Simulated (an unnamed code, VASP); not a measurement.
# FeSi2 (Linzhiite): VASP beside the unnamed code

Aim: how closely do two programs agree when they are given the same cell, functional and k mesh? The cell is taken from a series of runs on this material, whose earlier steps may have relaxed, scaled, displaced or heated it; both programs get it as it stands.

Main program and level: unnamed code; plane waves, with VASP 6.6.1 beside it; PBEsol.

### Step 1. Set-up

Symmetry: P4/mmm, No. 123, tetragonal system. Conventional cell: a = 2.696 Å, b = 2.696 Å, c = 5.131 Å, α = 90.00°, β = 90.00°, γ = 90.00°. Si has 1 Si at 2.35 Å and 4 Fe at 2.36 Å nearest. Nearest to Fe lie 8 Si at 2.36 Å. Farther neighbours are not listed.

Structure file:

```xyz
3
Lattice="2.6960 0.0000 0.0000 0.0000 2.6960 0.0000 0.0000 0.0000 5.1313" Properties=species:S:1:pos:R:3 pbc="T T T"
Si    1.3480    1.3480    1.3923
Si    1.3480    1.3480    3.7390
Fe    0.0000    0.0000    0.0000
```

### Step 2. VASP: zone-centre phonons, PBEsol

Second derivatives magnify differences that forces hide, and they need a tight electronic threshold.

Lines of VASP's logs that name or quote its potential files are left out.

The input, INCAR:

```
SYSTEM = FeSi2
PREC = Accurate
ENCUT = 600
EDIFF = 1E-08
NELM = 120
ISMEAR = 1
SIGMA = 0.2
LREAL = .FALSE.
ALGO = Normal
GGA = PS
NBANDS = 14
LASPH = .TRUE.
LORBIT = 11
LWAVE = .FALSE.
LCHARG = .FALSE.
ISIF = 2
IBRION = 8
GGA_COMPAT = .FALSE.
KPAR = 2
```

The input, POSCAR:

```
FeSi2
1.0
    2.6960212853      0.0000000000      0.0000000000
    0.0000000000      2.6960212853      0.0000000000
    0.0000000000      0.0000000000      5.1313333413
Si Fe
2 1
Direct
    0.5000000000      0.5000000000      0.2713377648
    0.5000000000      0.5000000000      0.7286622352
    0.0000000000      0.0000000000      0.0000000000
```

The input, KPOINTS:

```
Automatic mesh
0
Gamma
16 16 8
0 0 0
```

PAW data sets: Si and Fe (PBE family, release 64).

On the command line:

```bash
$ mpirun -np 2 vasp_std
```

Numbers of over 12 decimals in the logs are rounded to 6 here.

Output:

```text
[banner, memory and clock lines left out]
running    2 mpi-ranks, on    1 nodes
 distrk:  each k-point on    1 cores,    2 groups
 distr:  one band on    1 cores,    1 groups

 POSCAR found type information on POSCAR SiFe
 POSCAR found :  2 types and       3 ions
|                                                                             |
|               ----> ADVICE to this user running VASP <----                  |
|                                                                             |
|     You enforced a specific xc type in the INCAR file but a different       |
|     [... a line on the potential file left out ...]
|     I HOPE YOU KNOW WHAT YOU ARE DOING!                                     |
|                                                                             |

 LDA part: xc-table for (Slater+PW92), standard interpolation
 POSCAR, INCAR and KPOINTS ok, starting setup
 FFT: planning ... GRIDC
 FFT: planning ... GRID_SOFT
 FFT: planning ... GRID
 WAVECAR not read
 entering main loop
       N       E                     dE             d eps       ncg     rms          rms(c)
DAV:   1     0.653736927983E+02    0.65374E+02   -0.77730E+03  6348   0.129E+03
DAV:   2    -0.195440041835E+02   -0.84918E+02   -0.75650E+02  6450   0.230E+02
DAV:   3    -0.236652975569E+02   -0.41213E+01   -0.39376E+01  8510   0.552E+01
DAV:   4    -0.237643920911E+02   -0.99095E-01   -0.98893E-01  7172   0.793E+00
DAV:   5    -0.237670792467E+02   -0.26872E-02   -0.26866E-02  8526   0.140E+00    0.174E+01
DAV:   6    -0.271741424070E+02   -0.34071E+01   -0.20753E+01  8078   0.108E+02    0.207E+01
DAV:   7    -0.220692724359E+02    0.51049E+01   -0.16841E+01  8388   0.953E+01    0.488E+00
DAV:   8    -0.219792820997E+02    0.89990E-01   -0.73764E-01  8062   0.780E+00    0.189E+00
DAV:   9    -0.219458455939E+02    0.33437E-01   -0.75580E-02  8568   0.554E+00    0.708E-01
DAV:  10    -0.219441521665E+02    0.16934E-02   -0.48417E-03  7936   0.681E-01    0.126E-01
DAV:  11    -0.219441151219E+02    0.37045E-04   -0.22343E-04  8988   0.246E-01    0.690E-02
DAV:  12    -0.219441094322E+02    0.56898E-05   -0.20753E-05  9070   0.530E-02    0.115E-02
DAV:  13    -0.219441091870E+02    0.24511E-06   -0.72864E-07  7698   0.772E-03    0.493E-03
DAV:  14    -0.219441092792E+02   -0.92161E-07   -0.78996E-08  7980   0.255E-03    0.117E-03
DAV:  15    -0.219441093136E+02   -0.34415E-07   -0.72860E-09  4884   0.799E-04    0.611E-04
DAV:  16    -0.219441093092E+02    0.44415E-08   -0.22091E-09  4254   0.463E-04
   1 F= -.21944109E+02 E0= -.21944435E+02  d E =0.978197E-03
 Linear response reoptimize wavefunctions to high precision
DAV:   1    -0.219441093088E+02    0.39620E-09   -0.53762E-10  5088   0.325E-04
DAV:   2    -0.219441093088E+02   -0.23533E-10   -0.14730E-10  3816   0.123E-04
 Linear response DOF=           4
 Linear response progress:
  Degree of freedom:   1/  4
       N       E                     dE             d eps       ncg     rms          rms(c)
RMM:   1    -0.122857203337E-01   -0.12286E-01    0.14357E-04 36419   0.864E-01
RMM:   2    -0.115184813857E-01    0.76724E-03   -0.39753E-04 22146   0.392E-01    0.676E-02
RMM:   3    -0.115844920235E-01   -0.66011E-04   -0.25975E-04 27046   0.124E-01    0.376E-02
RMM:   4    -0.116818014125E-01   -0.97309E-04   -0.36090E-05 25156   0.514E-02    0.576E-03
RMM:   5    -0.116803587202E-01    0.14427E-05   -0.65314E-06 28423   0.163E-02    0.314E-03
RMM:   6    -0.116596952736E-01    0.20663E-04   -0.10122E-06 27001   0.737E-03    0.112E-03
RMM:   7    -0.116656891218E-01   -0.59938E-05   -0.17716E-07 24731   0.311E-03    0.513E-04
RMM:   8    -0.116658724971E-01   -0.18338E-06    0.54714E-09 25028   0.129E-03    0.231E-04
RMM:   9    -0.116655928653E-01    0.27963E-06   -0.12972E-08 28162   0.434E-04    0.353E-05
RMM:  10    -0.116654677353E-01    0.12513E-06   -0.81025E-10 28733   0.122E-04    0.146E-05
RMM:  11    -0.116655772403E-01   -0.10950E-06   -0.20701E-10 28214   0.444E-05    0.641E-06
RMM:  12    -0.116655422146E-01    0.35026E-07   -0.40765E-10 27656   0.258E-05    0.199E-06
RMM:  13    -0.116655342756E-01    0.79390E-08   -0.27212E-10 29832   0.169E-05    0.802E-07
 first order change of Fermi-energy   0.24649E-04
 force on displaced ion       1 direction 1 :  -4.680   0.000  -0.001
 Linear response progress:
  Degree of freedom:   2/  4
       N       E                     dE             d eps       ncg     rms          rms(c)
RMM:   1    -0.328501647572E-01   -0.32850E-01    0.99210E-02 14532   0.163E+00
RMM:   2    -0.308208712669E-01    0.20293E-02   -0.16037E-03  8637   0.641E-01    0.179E-01
RMM:   3    -0.313011328674E-01   -0.48026E-03   -0.15303E-03  7912   0.487E-01    0.237E-01
RMM:   4    -0.308478284660E-01    0.45330E-03   -0.72814E-04  7385   0.375E-01    0.735E-02
RMM:   5    -0.309524078243E-01   -0.10458E-03   -0.15928E-04 10160   0.883E-02    0.238E-02
RMM:   6    -0.309716763737E-01   -0.19269E-04   -0.12441E-05  9725   0.286E-02    0.939E-03
RMM:   7    -0.309798628945E-01   -0.81865E-05   -0.17134E-06  8938   0.160E-02    0.154E-03
RMM:   8    -0.309791476715E-01    0.71522E-06   -0.61330E-07 10681   0.596E-03    0.650E-04
RMM:   9    -0.309785468422E-01    0.60083E-06   -0.72260E-08 10467   0.161E-03    0.404E-04
RMM:  10    -0.309786565170E-01   -0.10967E-06   -0.54280E-09 10301   0.544E-04    0.644E-05
RMM:  11    -0.309786378421E-01    0.18675E-07   -0.54135E-09 10446   0.193E-04    0.255E-05
RMM:  12    -0.309786064625E-01    0.31380E-07   -0.95693E-10 10387   0.730E-05    0.746E-06
RMM:  13    -0.309786043405E-01    0.21220E-08   -0.61923E-10 10370   0.338E-05    0.262E-06
 first order change of Fermi-energy   0.25550E-01
 force on displaced ion       1 direction 3 :   0.000   0.000 -18.498
 Linear response progress:
  Degree of freedom:   3/  4
       N       E                     dE             d eps       ncg     rms          rms(c)
RMM:   1    -0.164310290219E+00   -0.16431E+00   -0.85648E-02 18813   0.251E+00
RMM:   2    -0.163992235040E+00    0.31806E-03   -0.18500E-03 15270   0.526E-01    0.209E-01
RMM:   3    -0.163795522909E+00    0.19671E-03   -0.35018E-04 17797   0.131E-01    0.125E-01
RMM:   4    -0.164217882322E+00   -0.42236E-03   -0.35830E-04 18122   0.135E-01    0.981E-03
RMM:   5    -0.164158191553E+00    0.59691E-04   -0.84796E-06 18366   0.251E-02    0.663E-03
RMM:   6    -0.164150548752E+00    0.76428E-05   -0.13065E-06 15109   0.142E-02    0.598E-03
RMM:   7    -0.164143782149E+00    0.67666E-05   -0.29802E-07 14639   0.876E-03    0.766E-04
RMM:   8    -0.164138104007E+00    0.56781E-05   -0.10432E-07 18987   0.226E-03    0.310E-04
RMM:   9    -0.164137158352E+00    0.94566E-06   -0.12931E-08 18083   0.715E-04    0.941E-05
RMM:  10    -0.164136341672E+00    0.81668E-06   -0.48246E-09 19222   0.242E-04    0.436E-05
RMM:  11    -0.164136400660E+00   -0.58988E-07   -0.41287E-09 18870   0.975E-05    0.116E-05
RMM:  12    -0.164136420212E+00   -0.19552E-07   -0.41480E-09 19623   0.490E-05    0.234E-06
RMM:  13    -0.164136415489E+00    0.47226E-08   -0.41355E-09 19655   0.340E-05    0.541E-07
 first order change of Fermi-energy   0.48095E-03
 force on displaced ion       3 direction 1 :  -8.297   0.000   0.000
 Linear response progress:
  Degree of freedom:   4/  4
       N       E                     dE             d eps       ncg     rms          rms(c)
RMM:   1    -0.187451129971E+00   -0.18745E+00   -0.99914E-02 11482   0.237E+00
RMM:   2    -0.181025533075E+00    0.64256E-02   -0.21759E-03  8024   0.742E-01    0.232E-01
RMM:   3    -0.180144360616E+00    0.88117E-03   -0.17219E-03  9829   0.281E-01    0.124E-01
RMM:   4    -0.180269563317E+00   -0.12520E-03   -0.35883E-04 10097   0.108E-01    0.586E-02
RMM:   5    -0.180550106733E+00   -0.28054E-03   -0.11445E-04  9636   0.872E-02    0.128E-02
RMM:   6    -0.180558916101E+00   -0.88094E-05   -0.71083E-06  8327   0.310E-02    0.696E-03
RMM:   7    -0.180563262981E+00   -0.43469E-05   -0.25517E-06  9461   0.132E-02    0.285E-03
RMM:   8    -0.180546342833E+00    0.16920E-04   -0.46405E-07  9873   0.489E-03    0.578E-04
RMM:   9    -0.180546628613E+00   -0.28578E-06   -0.28158E-08 10375   0.158E-03    0.495E-04
RMM:  10    -0.180545428352E+00    0.12003E-05   -0.97929E-09 10578   0.411E-04    0.220E-04
RMM:  11    -0.180545706086E+00   -0.27773E-06   -0.79881E-09 10200   0.295E-04    0.389E-05
RMM:  12    -0.180545779812E+00   -0.73727E-07   -0.55333E-09 10830   0.117E-04    0.177E-05
RMM:  13    -0.180545751020E+00    0.28792E-07   -0.34326E-09 10674   0.567E-05    0.995E-06
RMM:  14    -0.180545777040E+00   -0.26020E-07   -0.36549E-09 10392   0.375E-05    0.170E-06
RMM:  15    -0.180545775252E+00    0.17877E-08   -0.36578E-09 10995   0.310E-05    0.129E-06
 first order change of Fermi-energy   0.35871E-02
 force on displaced ion       3 direction 3 :   0.000  -0.000 -12.959
 Linear response finished
```

Hardware: 2 MPI ranks of AMD EPYC 9R14 (Zen 4), shared host.

OUTCAR, selected parts (step 2):

```text
ion  position               nearest neighbor table
   1  0.500  0.500  0.271-   2 2.35   3 2.36   3 2.36   3 2.36   3 2.36   2 2.78
   2  0.500  0.500  0.729-   1 2.35   3 2.36   3 2.36   3 2.36   3 2.36   1 2.78
   3  0.000  0.000  0.000-   1 2.36   2 2.36   1 2.36   2 2.36   1 2.36   2 2.36   1 2.36   2 2.36

  LATTYP: Found a simple tetragonal cell.
 ALAT       =     2.6960212853
 C/A-ratio  =     1.9032985271

 Subroutine GETGRP returns: Found 16 space group operations
 (whereof 16 operations were pure point group operations)

The static configuration has the point symmetry D_4h.

 Found    225 irreducible k-points:

   k-points           NKPTS =    225   k-points in BZ     NKDIM =    225   number of bands    NBANDS=     14

   dimension x,y,z NGX =    24 NGY =   24 NGZ =   42
   dimension x,y,z NGXF=    48 NGYF=   48 NGZF=   84

   ENCUT  =  600.0 eV  44.10 Ry    6.64 a.u.   5.38  5.38 10.25*2*pi/ulx,y,z

   NELECT =      16.0000    total number of electrons

 k-points in reciprocal lattice and weights: Automatic mesh
   0.00000000  0.00000000  0.00000000       0.000
   0.06250000  0.00000000  0.00000000       0.002
   0.12500000  0.00000000  0.00000000       0.002
   0.18750000  0.00000000  0.00000000       0.002
   0.25000000  0.00000000  0.00000000       0.002
   0.31250000  0.00000000  0.00000000       0.002
   0.37500000  0.00000000  0.00000000       0.002
   0.43750000  0.00000000  0.00000000       0.002
   0.50000000  0.00000000  0.00000000       0.001
[...]
0.50000000  0.43750000  0.50000000       0.002
   0.50000000  0.50000000  0.50000000       0.000

 average (electrostatic) potential at core
       1 -79.8509       2 -79.8509       3 -39.4293

  Total       -0.7782583     -0.7782583     -0.7653674      0.0000000      0.0000000      0.0000000
  in kB      -33.4316267    -33.4316267    -32.8778696      0.0000000      0.0000000      0.0000000
  external PRESSURE =     -33.2470410 kB  Pullay stress =       0.0000000 kB

  energy-cutoff  :      600.00
  volume of cell :       37.30
      direct lattice vectors                 reciprocal lattice vectors
     2.696021285  0.000000000  0.000000000     0.370916953  0.000000000  0.000000000
     0.000000000  2.696021285  0.000000000     0.000000000  0.370916953  0.000000000
     0.000000000  0.000000000  5.131333341     0.000000000  0.000000000  0.194881122

 POSITION                                       TOTAL-FORCE (eV/Angst)
 -----------------------------------------------------------------------------------
      1.34801      1.34801      1.39232         0.000000     -0.000000      0.016068
      1.34801      1.34801      3.73901         0.000000     -0.000000     -0.016068
      0.00000      0.00000      0.00000         0.000000      0.000000      0.000000
 -----------------------------------------------------------------------------------
    total drift:                               -0.000000     -0.000000      0.000000

 Eigenvectors and eigenvalues of the dynamical matrix
 ----------------------------------------------------

   1 f  =   16.296198 THz   102.392034 2PiTHz  543.582668 cm-1    67.395631 meV
             X         Y         Z           dx          dy          dz
      1.348011  1.348011  1.392325     0.000000   -0.000000    0.707107
      1.348011  1.348011  3.739009     0.000000    0.000000   -0.707107
      0.000000  0.000000  0.000000    -0.000000    0.000000   -0.000000

   2 f  =   10.634665 THz    66.819569 2PiTHz  354.734230 cm-1    43.981419 meV
             X         Y         Z           dx          dy          dz
      1.348011  1.348011  1.392325     0.000000   -0.000000   -0.499270
      1.348011  1.348011  3.739009     0.000000   -0.000000   -0.499270
      0.000000  0.000000  0.000000    -0.000000    0.000000    0.708137

   3 f  =    8.508227 THz    53.458767 2PiTHz  283.803903 cm-1    35.187184 meV
             X         Y         Z           dx          dy          dz
      1.348011  1.348011  1.392325    -0.332285    0.372567    0.000000
      1.348011  1.348011  3.739009    -0.332285    0.372567   -0.000000
      0.000000  0.000000  0.000000     0.471392   -0.528536    0.000000

   4 f  =    8.508227 THz    53.458767 2PiTHz  283.803903 cm-1    35.187184 meV
             X         Y         Z           dx          dy          dz
      1.348011  1.348011  1.392325     0.372567    0.332285    0.000000
      1.348011  1.348011  3.739009     0.372567    0.332285    0.000000
      0.000000  0.000000  0.000000    -0.528536   -0.471392    0.000000

   5 f  =    6.735359 THz    42.319510 2PiTHz  224.667401 cm-1    27.855195 meV
             X         Y         Z           dx          dy          dz
      1.348011  1.348011  1.392325     0.703810   -0.068204    0.000000
      1.348011  1.348011  3.739009    -0.703810    0.068204   -0.000000
      0.000000  0.000000  0.000000    -0.000000    0.000000    0.000000

   6 f  =    6.735359 THz    42.319510 2PiTHz  224.667401 cm-1    27.855195 meV
             X         Y         Z           dx          dy          dz
      1.348011  1.348011  1.392325    -0.068204   -0.703810   -0.000000
      1.348011  1.348011  3.739009     0.068204    0.703810    0.000000
      0.000000  0.000000  0.000000    -0.000000    0.000000   -0.000000

   7 f/i=    0.000174 THz     0.001094 2PiTHz    0.005809 cm-1     0.000720 meV
             X         Y         Z           dx          dy          dz
      1.348011  1.348011  1.392325     0.000000   -0.000000    0.500729
      1.348011  1.348011  3.739009     0.000000   -0.000000    0.500729
      0.000000  0.000000  0.000000     0.000000   -0.000000    0.706075

   8 f/i=    0.001012 THz     0.006358 2PiTHz    0.033753 cm-1     0.004185 meV
             X         Y         Z           dx          dy          dz
      1.348011  1.348011  1.392325    -0.038373   -0.499307   -0.000000
      1.348011  1.348011  3.739009    -0.038373   -0.499307   -0.000000
      0.000000  0.000000  0.000000    -0.054098   -0.703927   -0.000000

   9 f/i=    0.001012 THz     0.006358 2PiTHz    0.033753 cm-1     0.004185 meV
             X         Y         Z           dx          dy          dz
      1.348011  1.348011  1.392325     0.499307   -0.038373   -0.000000
      1.348011  1.348011  3.739009     0.499307   -0.038373   -0.000000
      0.000000  0.000000  0.000000     0.703927   -0.054098   -0.000000

 ELASTIC MODULI CONTR FROM IONIC RELAXATION (kBar)
 Direction    XX          YY          ZZ          XY          YZ          ZX
 --------------------------------------------------------------------------------
 XX        -150.8271   -150.8271     26.1085      0.0000      0.0000     -0.0000
 YY        -150.8271   -150.8271     26.1085      0.0000      0.0000     -0.0000
 ZZ          26.1085     26.1085     -4.5194      0.0000     -0.0000      0.0000
 XY           0.0000      0.0000      0.0000      0.0000      0.0000      0.0000
 YZ           0.0000      0.0000     -0.0000      0.0000   -454.7220      0.0000
 ZX          -0.0000     -0.0000      0.0000      0.0000      0.0000   -346.2841
 --------------------------------------------------------------------------------
```

This run has no spin polarisation, so a moment on Fe, if there is one, isn't seen.

(Continued in part 2 of 2.)

[Lines on the potential files, build, host, timing and source positions are cut from VASP's logs without a mark.]

[Logs are printed without paths, hosts, clocks, repeated set-up lines and the standing remarks that a program may print on its own settings, such as how far it seeks lower states.]

[Hosts, paths, dates, database ids (printed as entryN), source tags and the programs' standing remarks are cut or masked in the printed files.]

[VASP runs that did not converge can be left out without a line of their own.]
